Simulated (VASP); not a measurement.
# Pt3Pb (Pm-3m) in VASP: further runs

One crystal, Pt3Pb, is run at these levels: r2SCAN; tasks: single point, relaxation of cell and atoms.

Everything below comes from runs of VASP 6.6.1. Logs are shortened: lines on timing, memory, paths and dates and some standing lists are left out, and cuts for length are marked.

## Step 1: The structure

The structure is cubic, space group Pm-3m (No. 221). The conventional cell has a = 4.092 Å, b = 4.092 Å, c = 4.092 Å, α = 90.00°, β = 90.00°, γ = 90.00°. Pt (site symmetry 4/mmm) has 8 Pt at 2.89 Å and 4 Pb at 2.89 Å as nearest neighbours. Pb (site symmetry m-3m) is surrounded by 12 Pt at 2.89 Å.

## Step 2: Single point, r2SCAN

The input, POSCAR:

```
Pt3Pb
1.0
    4.0915688697      0.0000000000      0.0000000000
    0.0000000000      4.0915688697      0.0000000000
    0.0000000000      0.0000000000      4.0915688697
Pt Pb
3 1
Direct
    0.0000000000      0.5000000000      0.5000000000
    0.5000000000      0.0000000000      0.5000000000
    0.5000000000      0.5000000000      0.0000000000
    0.0000000000      0.0000000000      0.0000000000
```

The input, INCAR.step1:

```
PREC = Accurate
ENCUT = 520
ISMEAR = 1
SIGMA = 0.05
LREAL = F
LASPH = T
NELM = 60
NBANDS = 30
GGA = PE
ALGO = Normal
EDIFF = 1E-4
LWAVE = T
LCHARG = F
```

The input, INCAR.step2:

```
PREC = Accurate
ENCUT = 520
EDIFF = 1E-7
ISMEAR = 1
SIGMA = 0.05
LREAL = F
LASPH = T
NELM = 60
ALGO = Normal
ISIF = 2
LWAVE = F
LCHARG = F
METAGGA = R2SCAN
LMIXTAU = T
NBANDS = 30
ISTART = 1
```

The input, KPOINTS:

```
Automatic mesh
0
Gamma
  5 5 5
```

Potentials or basis: VASP PAW PBE potentials, release 64 (Pt, Pb_d).

Run with:

```sh
$ cat potpaw_PBE.64/Pt/POTCAR potpaw_PBE.64/Pb_d/POTCAR > POTCAR
$ cp INCAR.step1 INCAR
$ mpirun -np 1 vasp_std > vasp.out
$ cp INCAR.step2 INCAR
$ mpirun -np 1 vasp_std > vasp.out
```

OUTCAR:

```text
PREC = Accurate
   ENCUT = 520
   EDIFF = 1E-7
   ISMEAR = 1
   LREAL = F
   LASPH = T
   NELM = 60
   ISIF = 2
   METAGGA = R2SCAN
   ISTART = 1

 ion  position               nearest neighbor table
   1  0.000  0.500  0.500-   2 2.89   3 2.89   4 2.89   3 2.89   4 2.89   2 2.89   4 2.89   4 2.89
                             2 2.89   3 2.89   3 2.89   2 2.89
   2  0.500  0.000  0.500-   1 2.89   3 2.89   4 2.89   3 2.89   4 2.89   1 2.89   3 2.89   3 2.89
                             1 2.89   4 2.89   4 2.89   1 2.89
   3  0.500  0.500  0.000-   1 2.89   2 2.89   4 2.89   1 2.89   2 2.89   2 2.89   4 2.89   2 2.89
                             1 2.89   4 2.89   1 2.89   4 2.89
   4  0.000  0.000  0.000-   1 2.89   2 2.89   3 2.89   1 2.89   2 2.89   1 2.89   3 2.89   1 2.89
                             2 2.89   3 2.89   2 2.89   3 2.89

  LATTYP: Found a simple cubic cell.
 ALAT       =     4.0915688697

  Lattice vectors:

 A1 = (   4.0915688697,   0.0000000000,   0.0000000000)
 A2 = (   0.0000000000,   4.0915688697,   0.0000000000)
 A3 = (   0.0000000000,   0.0000000000,   4.0915688697)

Analysis of symmetry for initial positions (statically):
=====================================================================
 Subroutine PRICEL returns:
 Original cell was already a primitive cell.

 Routine SETGRP: Setting up the symmetry group for a
 simple cubic supercell.

 Subroutine GETGRP returns: Found 48 space group operations
 (whereof 48 operations were pure point group operations)
 out of a pool of 48 trial point group operations.

The static configuration has the point symmetry O_h .

Analysis of symmetry for dynamics (positions and initial velocities):
=====================================================================
 Subroutine PRICEL returns:
 Original cell was already a primitive cell.

 Routine SETGRP: Setting up the symmetry group for a
 simple cubic supercell.

 Subroutine GETGRP returns: Found 48 space group operations
 (whereof 48 operations were pure point group operations)
 out of a pool of 48 trial point group operations.

The dynamic configuration has the point symmetry O_h .

 Subroutine INISYM returns: Found 48 space group operations
 (whereof 48 operations are pure point group operations),
 and found     1 'primitive' translations

----------------------------------------------------------------------------------------

                                     Primitive cell

  volume of cell :      68.4967

  direct lattice vectors                    reciprocal lattice vectors
     4.091568870  0.000000000  0.000000000     0.244405027  0.000000000  0.000000000
     0.000000000  4.091568870  0.000000000     0.000000000  0.244405027  0.000000000
     0.000000000  0.000000000  4.091568870     0.000000000  0.000000000  0.244405027

  length of vectors
     4.091568870  4.091568870  4.091568870     0.244405027  0.244405027  0.244405027

  position of ions in fractional coordinates (direct lattice)
     0.000000000  0.500000000  0.500000000
     0.500000000  0.000000000  0.500000000
     0.500000000  0.500000000  0.000000000
     0.000000000  0.000000000  0.000000000

  ion indices of the primitive-cell ions
   primitive index   ion index
                 1           1
                 2           2
                 3           3
                 4           4

----------------------------------------------------------------------------------------

 KPOINTS: Automatic mesh

Automatic generation of k-mesh.
 Grid dimensions read from file:
 generate k-points for:    5    5    5

 Generating k-lattice:

  Cartesian coordinates                     Fractional coordinates (reciprocal lattice)
     0.048881005  0.000000000  0.000000000     0.200000000  0.000000000  0.000000000
     0.000000000  0.048881005  0.000000000     0.000000000  0.200000000  0.000000000
     0.000000000  0.000000000  0.048881005     0.000000000  0.000000000  0.200000000

  Length of vectors
     0.048881005  0.048881005  0.048881005

  Shift w.r.t. Gamma in fractional coordinates (k-lattice)
     0.000000000  0.000000000  0.000000000

 Subroutine IBZKPT returns following result:
 ===========================================

 Found     10 irreducible k-points:

 Following reciprocal coordinates:
            Coordinates               Weight
  0.000000  0.000000  0.000000      1.000000
  0.200000  0.000000  0.000000      6.000000
  0.400000  0.000000  0.000000      6.000000
  0.200000  0.200000  0.000000     12.000000
  0.400000  0.200000  0.000000     24.000000
  0.400000  0.400000  0.000000     12.000000
  0.200000  0.200000  0.200000      8.000000
  0.400000  0.200000  0.200000     24.000000
  0.400000  0.400000  0.200000     24.000000
  0.400000  0.400000  0.400000      8.000000
   k-points           NKPTS =     10   k-points in BZ     NKDIM =     10   number of bands    NBANDS=     30
   number of dos      NEDOS =    301   number of ions     NIONS =      4
   total plane-waves  NPLWV =  27000
   dimension x,y,z NGX =    30 NGY =   30 NGZ =   30
   dimension x,y,z NGXF=    60 NGYF=   60 NGZF=   60
   ions per type =               3   1
   NGX,Y,Z   is equivalent  to a cutoff of  12.19, 12.19, 12.19 a.u.
   NGXF,Y,Z  is equivalent  to a cutoff of  24.38, 24.38, 24.38 a.u.
 SYSTEM =  unknown system
   PREC   = accura    normal or accurate (medium, high low for compatibility)
   ISTART =      1    job   : 0-new  1-cont  2-samecut
   ICHARG =      0    charge: 1-file 2-atom 10-const
   ISPIN  =      1    spin polarized calculation?
   LNONCOLLINEAR =      F non collinear calculations
   LSORBIT =      F    spin-orbit coupling
   LASPH  =      T    aspherical Exc in radial PAW
   ENCUT  =  520.0 eV  38.22 Ry    6.18 a.u.   7.61  7.61  7.61*2*pi/ulx,y,z
   NELM   =     60;   NELMIN=  2; NELMDL=  0     # of ELM steps
   EDIFF  = 0.1E-06   stopping-criterion for ELM
   LREAL  =      F    real-space projection
   EDIFFG = 0.1E-05   stopping-criterion for IOM
   NSW    =      0    number of steps for IOM
   IBRION =     -1    ionic relax: 0-MD 1-quasi-New 2-CG
   NFREE  =      0    steps in history (QN), initial steepest desc. (CG)
   ISIF   =      2    stress and relaxation
   ISYM   =      2    0-nonsym 1-usesym 2-fastsym
   POTIM  = 0.5000    time-step for ionic-motion
   TEBEG  =    0.0;   TEEND  =   0.0 temperature during run
   PSTRESS=    0.0 pullay stress
   NELECT =      44.0000    total number of electrons
   NUPDOWN=      -1.0000    fix difference up-down
   EMIN   =  10.00;   EMAX   =-10.00  energy-range for DOS
   EFERMI =   0.00;   METHOD = LEGACY
   ISMEAR =     1;   SIGMA  =   0.05  broadening in eV -4-tet -1-fermi 0-gaus
   EFERMI_NEDOS =   21; number of points for ismear=-14 and -15
   IALGO  =     38    algorithm
   IMIX   =      4    mixing-type and parameters
     AMIX     =   0.40;   BMIX     =  1.00
     AMIX_MAG =   1.60;   BMIX_MAG =  1.00
  volume/ion in A,a.u.               =      17.12       115.56
  Fermi-wavevector in a.u.,A,eV,Ry     =   1.412546  2.669324 27.147507  1.995286
  Thomas-Fermi vector in A             =   2.534283
   LORBIT       =      0    0 simple, 1 ext, 2 COOP (PROOUT), +10 PAW based schemes
   METAGGA = R2SCAN    functional components
   LHFCALC =     F    Hartree Fock is set to
   AEXX    =    0.0000 exact exchange contribution
   IVDW    =     0    specifies the selected vdW correction
   LEPSILON=     F    determine dielectric tensor
   LRPA    =     F    only Hartree local field effects (RPA)
 non-spin polarized calculation
 Methfessel and Paxton  Order N= 1 SIGMA  =   0.05
  energy-cutoff  :      520.00
  volume of cell :       68.50
 maximum number of plane-waves:      1861
   NGX = 15   NGY = 15   NGZ = 15

 number of electron      43.9999981 magnetization

 Free energy of the ion-electron system (eV)
  ---------------------------------------------------
  ext. energy  EPLUGINS =         0.00000000
  ---------------------------------------------------
  free energy    TOTEN  =      -211.23098247 eV

  energy without entropy =     -211.23009557  energy(sigma->0) =     -211.23068684

 E-fermi :  10.6964     XC(G=0): -13.8951

 val. band max:       10.6758747747   @ k =   0.4000   0.4000   0.4000
 cond. band min:      10.8035196013   @ k =   0.0000   0.0000   0.0000
 fundamental gap:      0.1276448266
 Fermi energy:        10.6963632470

 k-point     1 :       0.0000    0.0000    0.0000
  band No.  band energies     occupation
      1      -7.1849      2.00000
      2      -7.1849      2.00000
      3      -7.1398      2.00000
      4      -7.1398      2.00000
      5      -7.1398      2.00000
      6      -1.7828      2.00000
[... 22 lines left out ...]
     29      19.0036      0.00000
     30      19.0036      0.00000

 k-point     2 :       0.2000    0.0000    0.0000
  band No.  band energies     occupation
      1      -7.1703      2.00000
      2      -7.1481      2.00000
      3      -7.1366      2.00000
      4      -7.1268      2.00000
      5      -7.1268      2.00000
      6      -1.3644      2.00000
[... 22 lines left out ...]
     29      18.8825      0.00000
     30      19.8295      0.00000

 k-point     3 :       0.4000    0.0000    0.0000
  band No.  band energies     occupation
      1      -7.1465      2.00000
      2      -7.1314      2.00000
      3      -7.1055      2.00000
      4      -7.1055      2.00000
      5      -7.0885      2.00000
      6      -0.3221      2.00000
[... 22 lines left out ...]
     29      18.9877      0.00000
     30      19.3571      0.00000

 k-point     4 :       0.2000    0.2000    0.0000
  band No.  band energies     occupation
      1      -7.1558      2.00000
      2      -7.1263      2.00000
      3      -7.1233      2.00000
      4      -7.1229      2.00000
      5      -7.1204      2.00000
      6      -0.9738      2.00000
[... 154 lines left out ...]
     29      20.6417      0.00000
     30      21.0438      0.00000

 k-point     9 :       0.4000    0.4000    0.2000
  band No.  band energies     occupation
      1      -7.1669      2.00000
      2      -7.1319      2.00000
      3      -7.1304      2.00000
      4      -7.0816      2.00000
      5      -7.0315      2.00000
      6       0.5179      2.00000
[... 22 lines left out ...]
     29      20.3035      0.00000
     30      22.7233      0.00000

 k-point    10 :       0.4000    0.4000    0.4000
  band No.  band energies     occupation
      1      -7.1718      2.00000
      2      -7.1718      2.00000
      3      -7.1702      2.00000
      4      -7.0407      2.00000
      5      -7.0407      2.00000
      6       0.4178      2.00000
[... 22 lines left out ...]
     29      23.5954      0.00000
     30      23.5954      0.00000

------------------------ aborting loop because EDIFF is reached ----------------------------------------

  FORCE on cell =-STRESS in cart. coord.  units (eV):
  Direction    XX          YY          ZZ          XY          YZ          ZX
  --------------------------------------------------------------------------------------
  -------------------------------------------------------------------------------------
  Total        0.2453699      0.2453699      0.2453699      0.0000000      0.0000000     -0.0000000
  in kB        5.7393436      5.7393436      5.7393436      0.0000000      0.0000000     -0.0000000
  external PRESSURE =       5.7393436 kB  Pullay stress =       0.0000000 kB

 VOLUME and BASIS-vectors are now :
 -----------------------------------------------------------------------------
  energy-cutoff  :      520.00
  volume of cell :       68.50
      direct lattice vectors                 reciprocal lattice vectors
     4.091568870  0.000000000  0.000000000     0.244405027  0.000000000  0.000000000
     0.000000000  4.091568870  0.000000000     0.000000000  0.244405027  0.000000000
     0.000000000  0.000000000  4.091568870     0.000000000  0.000000000  0.244405027

 POSITION                                       TOTAL-FORCE (eV/Angst)
 -----------------------------------------------------------------------------------
      0.00000      2.04578      2.04578         0.000000      0.000000      0.000000
      2.04578      0.00000      2.04578         0.000000      0.000000      0.000000
      2.04578      2.04578      0.00000         0.000000      0.000000      0.000000
      0.00000      0.00000      0.00000         0.000000      0.000000      0.000000
 -----------------------------------------------------------------------------------
    total drift:                                0.000000      0.000000     -0.000000

  FREE ENERGIE OF THE ION-ELECTRON SYSTEM (eV)
  ---------------------------------------------------
  free  energy   TOTEN  =      -211.2309824686 eV

  energy  without entropy=     -211.2300955699  energy(sigma->0) =     -211.23068684
```

Wall time 54 s (1 thread of Intel Xeon Platinum 8488C (Sapphire Rapids), shared host); peak memory 0.17 GiB.

What came out:

```
Free energy            : -211.2310 eV
Pressure               : 0.6 GPa
Band gap on the k mesh : none (metal or under the smearing width)
```

Levels at points of the mesh, in eV from the Fermi level:
```tsv
k point	band 20	band 21	band 22	band 23	band 24	band 25
(0.00, 0.00, 0.00)	-0.83	-0.45	0.11	0.11	0.11	1.61
```

Caveat: the PAW data sets were made with another functional, which shifts forces and pressure a little.

## Step 3: Relaxation of cell and atoms, r2SCAN

This run uses another cell than the first one, of 16.71 Å³/atom, 0.976 times its volume.

The input, POSCAR:

```
Pt3Pb
1.0
    4.0580000000      0.0000000000      0.0000000000
    0.0000000000      4.0580000000      0.0000000000
    0.0000000000      0.0000000000      4.0580000000
Pt Pb
3 1
Direct
    0.0000000000      0.5000000000      0.5000000000
    0.5000000000      0.0000000000      0.5000000000
    0.5000000000      0.5000000000      0.0000000000
    0.0000000000      0.0000000000      0.0000000000
```

The input, INCAR.step1:

```
PREC = Accurate
ENCUT = 600
ISMEAR = 1
SIGMA = 0.05
LREAL = F
LASPH = T
NELM = 80
GGA = PE
ALGO = Normal
EDIFF = 1E-4
LWAVE = T
LCHARG = F
```

The input, INCAR.step2:

```
PREC = Accurate
ENCUT = 600
EDIFF = 1E-6
ISMEAR = 1
SIGMA = 0.05
LREAL = F
LASPH = T
NELM = 80
ALGO = Normal
ISIF = 3
LWAVE = F
LCHARG = F
METAGGA = R2SCAN
LMIXTAU = T
IBRION = 2
NSW = 80
EDIFFG = -0.005
ISTART = 1
```

The input, KPOINTS:

```
regular mesh
0
Gamma
  5 5 5
```

Potentials or basis: VASP PAW PBE potentials, release 64 (Pt, Pb_d).

Run with:

```sh
$ cat potpaw_PBE.64/Pt/POTCAR potpaw_PBE.64/Pb_d/POTCAR > POTCAR
$ cp INCAR.step1 INCAR
$ mpirun -np 1 vasp_std > vasp.out
$ cp INCAR.step2 INCAR
$ mpirun -np 1 vasp_std > vasp.out
```

It took 1.9 min on 1 thread of Intel Xeon Platinum 8488C (Sapphire Rapids), shared host; peak memory 0.2 GiB.

The run converged. Its results:

```yaml
Free_energy: -211.2280 eV
Relaxed_volume: 17.18 Å³/atom
Relaxed_cell: a = 4.096 Å, b = 4.096 Å, c = 4.096 Å, α = 90.00°, β = 90.00°, γ = 90.00°
Space_group_after_relaxing_to_0.05_Å: Pm-3m (No. 221)
Energy_gained_by_relaxing: 8.4 meV/atom
Ionic_steps: 4
Pressure_after_relaxing: 0.0 GPa
Band_gap_on_the_k_mesh: none (metal or under the smearing width)
```

Step by step:
```tsv
step	energy change (eV)	largest force (eV/Å)	pressure (GPa)	volume (Å³)
1	0.0000	0.0000	5.87	66.82
2	0.1033	0.0000	-9.73	72.92
3	-0.0335	0.0000	-0.10	68.75
4	-0.0335	0.0000	0.00	68.71
```

Final structure:
```xyz
4
Lattice="4.0959 0.0000 0.0000 0.0000 4.0959 0.0000 0.0000 0.0000 4.0959" Properties=species:S:1:pos:R:3 pbc="T T T"
Pt    0.0000    2.0479    2.0479
Pt    2.0479    0.0000    2.0479
Pt    2.0479    2.0479    0.0000
Pb    0.0000    0.0000    0.0000
```

Levels at points of the mesh, in eV from the Fermi level:
| k point | band 18 | band 19 | band 20 | band 21 | band 22 | band 23 | band 24 | band 25 | band 26 |
| --- | --- | --- | --- | --- | --- | --- | --- | --- | --- |
| (0.00, 0.00, 0.00) | -0.82 | -0.82 | -0.82 | -0.45 | 0.10 | 0.10 | 0.10 | 1.59 | 6.31 |

Caveat: the PAW data sets were made with another functional, which shifts forces and pressure a little. Zero-point motion and thermal expansion aren't in these numbers.
